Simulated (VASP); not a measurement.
# Rh4O in VASP: single point with PBEsol

Aim: the single point of Rh4O with PBEsol.

All numbers are computed with VASP 6.6.1; they aren't measurements. Logs are shortened: lines on timing, memory, paths and dates and some standing lists are left out, and cuts for length are marked.

**1. The cell of the first run**

The cell holds a slab with vacuum, 5 atoms: a = 2.673 Å, b = 2.673 Å, c = 24.670 Å, α = 90.00°, β = 90.00°, γ = 90.00°.

**2. Single point, PBEsol**

INCAR reads:

```
SYSTEM = Rh4O
ALGO = Normal
DIPOL = 0.5 0.5 0.494
EDIFF = 1E-6
ENCUT = 520
GGA = PS
IDIPOL = 3
ISIF = 2
ISMEAR = 0
LASPH = .TRUE.
LCHARG = .FALSE.
LDIPOL = .TRUE.
LREAL = .FALSE.
LWAVE = .FALSE.
NBANDS = 41
NELM = 80
PREC = Accurate
SIGMA = 0.1
```

KPOINTS reads:

```
k-points
0
G
  11 11 1
  0 0 0
```

POSCAR reads:

```
Rh4O
1.0
    2.6728587967      0.0000000000      0.0000000000
    0.0000000000      2.6728587967      0.0000000000
    0.0000000000      0.0000000000     24.6699897408
Rh O
4 1
Direct
    0.5000000000      0.5000000000      0.3445481773
    0.0000000000      0.0000000000      0.4211593393
    0.5000000000      0.5000000000      0.4970470282
    0.0000000000      0.0000000000      0.5771029139
    0.0000000000      0.5000000000      0.6308170649
```

Potentials or basis: VASP PAW PBE potentials, release 64 (Rh_pv, O).

Command:

```sh
cat potpaw_PBE.64/Rh_pv/POTCAR potpaw_PBE.64/O/POTCAR > POTCAR
mpirun -np 1 vasp_std > vasp.out
```

OUTCAR:

```text
SYSTEM = Rh4O
   EDIFF = 1E-6
   ENCUT = 520
   GGA = PS
   ISIF = 2
   ISMEAR = 0
   LASPH = .TRUE.
   LREAL = .FALSE.
   NELM = 80
   PREC = Accurate

 ion  position               nearest neighbor table
   1  0.500  0.500  0.345-   2 2.67   2 2.67   2 2.67   2 2.67
   2  0.000  0.000  0.421-   3 2.66   3 2.66   3 2.66   3 2.66   1 2.67   1 2.67   1 2.67   1 2.67

   3  0.500  0.500  0.497-   2 2.66   2 2.66   2 2.66   2 2.66   4 2.73   4 2.73   4 2.73   4 2.73

   4  0.000  0.000  0.577-   5 1.88   5 1.88   3 2.73   3 2.73   3 2.73   3 2.73
   5  0.000  0.500  0.631-   4 1.88   4 1.88

  LATTYP: Found a simple tetragonal cell.
 ALAT       =     2.6728587967
 C/A-ratio  =     9.2298140745

  Lattice vectors:

 A1 = (   2.6728587967,   0.0000000000,   0.0000000000)
 A2 = (   0.0000000000,   2.6728587967,   0.0000000000)
 A3 = (   0.0000000000,   0.0000000000,  24.6699897408)

Analysis of symmetry for initial positions (statically):
=====================================================================
 Subroutine PRICEL returns:
 Original cell was already a primitive cell.

 Routine SETGRP: Setting up the symmetry group for a
 simple tetragonal supercell.

 Subroutine GETGRP returns: Found  4 space group operations
 (whereof  4 operations were pure point group operations)
 out of a pool of 16 trial point group operations.

The static configuration has the point symmetry C_2v.

Analysis of symmetry for dynamics (positions and initial velocities):
=====================================================================
 Subroutine PRICEL returns:
 Original cell was already a primitive cell.

 Routine SETGRP: Setting up the symmetry group for a
 simple tetragonal supercell.

 Subroutine GETGRP returns: Found  4 space group operations
 (whereof  4 operations were pure point group operations)
 out of a pool of 16 trial point group operations.

The dynamic configuration has the point symmetry C_2v.

 Subroutine INISYM returns: Found  4 space group operations
 (whereof  4 operations are pure point group operations),
 and found     1 'primitive' translations

----------------------------------------------------------------------------------------

                                     Primitive cell

  volume of cell :     176.2467

[... 100 lines left out ...]
   ISIF   =      2    stress and relaxation
   ISYM   =      2    0-nonsym 1-usesym 2-fastsym
   POTIM  = 0.5000    time-step for ionic-motion
   TEBEG  =    0.0;   TEEND  =   0.0 temperature during run
   PSTRESS=    0.0 pullay stress
   NELECT =      66.0000    total number of electrons
   NUPDOWN=      -1.0000    fix difference up-down
   EMIN   =  10.00;   EMAX   =-10.00  energy-range for DOS
   EFERMI =   0.00;   METHOD = LEGACY
   ISMEAR =     0;   SIGMA  =   0.10  broadening in eV -4-tet -1-fermi 0-gaus
   EFERMI_NEDOS =   21; number of points for ismear=-14 and -15
   IALGO  =     38    algorithm
   IMIX   =      4    mixing-type and parameters
     AMIX     =   0.40;   BMIX     =  1.00
     AMIX_MAG =   1.60;   BMIX_MAG =  1.00
  volume/ion in A,a.u.               =      35.25       237.87
  Fermi-wavevector in a.u.,A,eV,Ry     =   1.180001  2.229879 18.944793  1.392403
  Thomas-Fermi vector in A             =   2.316302
   LORBIT       =      0    0 simple, 1 ext, 2 COOP (PROOUT), +10 PAW based schemes
   GGA     = PS    functional components
   LHFCALC =     F    Hartree Fock is set to
   AEXX    =    0.0000 exact exchange contribution
   IVDW    =     0    specifies the selected vdW correction
   LEPSILON=     F    determine dielectric tensor
   LRPA    =     F    only Hartree local field effects (RPA)
 non-spin polarized calculation
 Gauss-broadening in eV      SIGMA  =   0.10
  energy-cutoff  :      520.00
  volume of cell :      176.25
 maximum number of plane-waves:      4777
   NGX =  9   NGY =  9   NGZ = 91

 dipolmoment           0.000000      0.000000     -0.009122 electrons x Angstroem

 number of electron      65.9999985 magnetization

 dipolmoment           0.000000      0.000000      0.090905 electrons x Angstroem

 Free energy of the ion-electron system (eV)
  ---------------------------------------------------
  ext. energy  EPLUGINS =         0.00000000
  ---------------------------------------------------
  free energy    TOTEN  =       -36.71163498 eV

  energy without entropy =      -36.67721270  energy(sigma->0) =      -36.69442384

 E-fermi :  -0.2993     XC(G=0):  -5.6103

 val. band max:       -0.3034702369   @ k =   0.3636   0.0909   0.0000
 cond. band min:      -0.2961980529   @ k =   0.2727   0.2727   0.0000
 fundamental gap:      0.0072721840
 Fermi energy:        -0.2992672978

 k-point     1 :       0.0000    0.0000    0.0000
  band No.  band energies     occupation
      1     -47.8130      2.00000
      2     -47.5147      2.00000
      3     -47.2387      2.00000
      4     -47.1707      2.00000
      5     -46.9079      2.00000
      6     -46.9034      2.00000
[... 1045 lines left out ...]
     40       6.4620      0.00000
     41       7.1971      0.00000

 [... further k-points ...]

------------------------ aborting loop because EDIFF is reached ----------------------------------------

 vacuum level on the upper side and lower side of the slab       (xc-potential included)         1.116        -1.139

  FORCE on cell =-STRESS in cart. coord.  units (eV):
  Direction    XX          YY          ZZ          XY          YZ          ZX
  --------------------------------------------------------------------------------------
  -------------------------------------------------------------------------------------
  Total       -2.1915617     -1.3697276     -1.2111531      0.0000000      0.0000000      0.0000000
  in kB      -19.9224748    -12.4515603    -11.0100330      0.0000000      0.0000000      0.0000000
  external PRESSURE =     -14.4613560 kB  Pullay stress =       0.0000000 kB

 VOLUME and BASIS-vectors are now :
 -----------------------------------------------------------------------------
  energy-cutoff  :      520.00
  volume of cell :      176.25
      direct lattice vectors                 reciprocal lattice vectors
     2.672858797  0.000000000  0.000000000     0.374131249  0.000000000  0.000000000
     0.000000000  2.672858797  0.000000000     0.000000000  0.374131249  0.000000000
     0.000000000  0.000000000 24.669989741     0.000000000  0.000000000  0.040535080

 POSITION                                       TOTAL-FORCE (eV/Angst)
 -----------------------------------------------------------------------------------
      1.33643      1.33643      8.50000         0.000000      0.000000      0.656797
      0.00000      0.00000     10.39000         0.000000      0.000000     -0.667276
      1.33643      1.33643     12.26215         0.000000      0.000000      0.009914
      0.00000      0.00000     14.23712         0.000000      0.000000     -0.046445
      0.00000      1.33643     15.56225         0.000000      0.000000      0.047011
 -----------------------------------------------------------------------------------
    total drift:                                0.000000     -0.000000      0.000120

  FREE ENERGIE OF THE ION-ELECTRON SYSTEM (eV)
  ---------------------------------------------------
  free  energy   TOTEN  =       -36.7116349843 eV

  energy  without entropy=      -36.6772126957  energy(sigma->0) =      -36.69442384

 vacuum level on the upper side and lower side of the slab         7.191         4.889
```

stdout:

```text
POSCAR found type information on POSCAR RhO
 POSCAR found :  2 types and       5 ions
 scaLAPACK will be used
 -----------------------------------------------------------------------------
|                                                                             |
|                                                                             |
|     You enforced a specific xc type in the INCAR file but a different       |
|     I HOPE YOU KNOW WHAT YOU ARE DOING!                                     |
|                                                                             |
 -----------------------------------------------------------------------------

 LDA part: xc-table for (Slater+PW92), standard interpolation
 POSCAR, INCAR and KPOINTS ok, starting setup
 FFT: planning ... GRIDC
 FFT: planning ... GRID_SOFT
 FFT: planning ... GRID
 WAVECAR not read
 entering main loop
```

Run time: 3.7 min. Hardware: 1 thread of Intel Xeon 6975P-C (Granite Rapids), shared host; peak memory 0.38 GiB.

What came out:

```
Free energy            : -36.7116 eV
Largest force          : 0.667 eV/Å
Band gap on the k mesh : zero (bands 33 and 34 overlap by 1.51 eV)
```

Forces in eV/Å, atoms in the order of the input:
```
Rh   0.000  0.000  0.657
Rh   0.000  0.000 -0.667
Rh   0.000  0.000  0.010
Rh   0.000  0.000 -0.046
O    0.000  0.000  0.047
```

Levels at points of the mesh, in eV from the Fermi level:
```tsv
k point	band 29	band 30	band 31	band 32	band 33	band 34	band 35	band 36	band 37	band 38
(0.00, 0.00, 0.00)	-1.16	-1.10	-0.88	-0.57	-0.39	0.12	0.16	0.42	0.60	0.92
```

Caveat: the PAW data sets were made with another functional, which shifts forces and pressure a little.
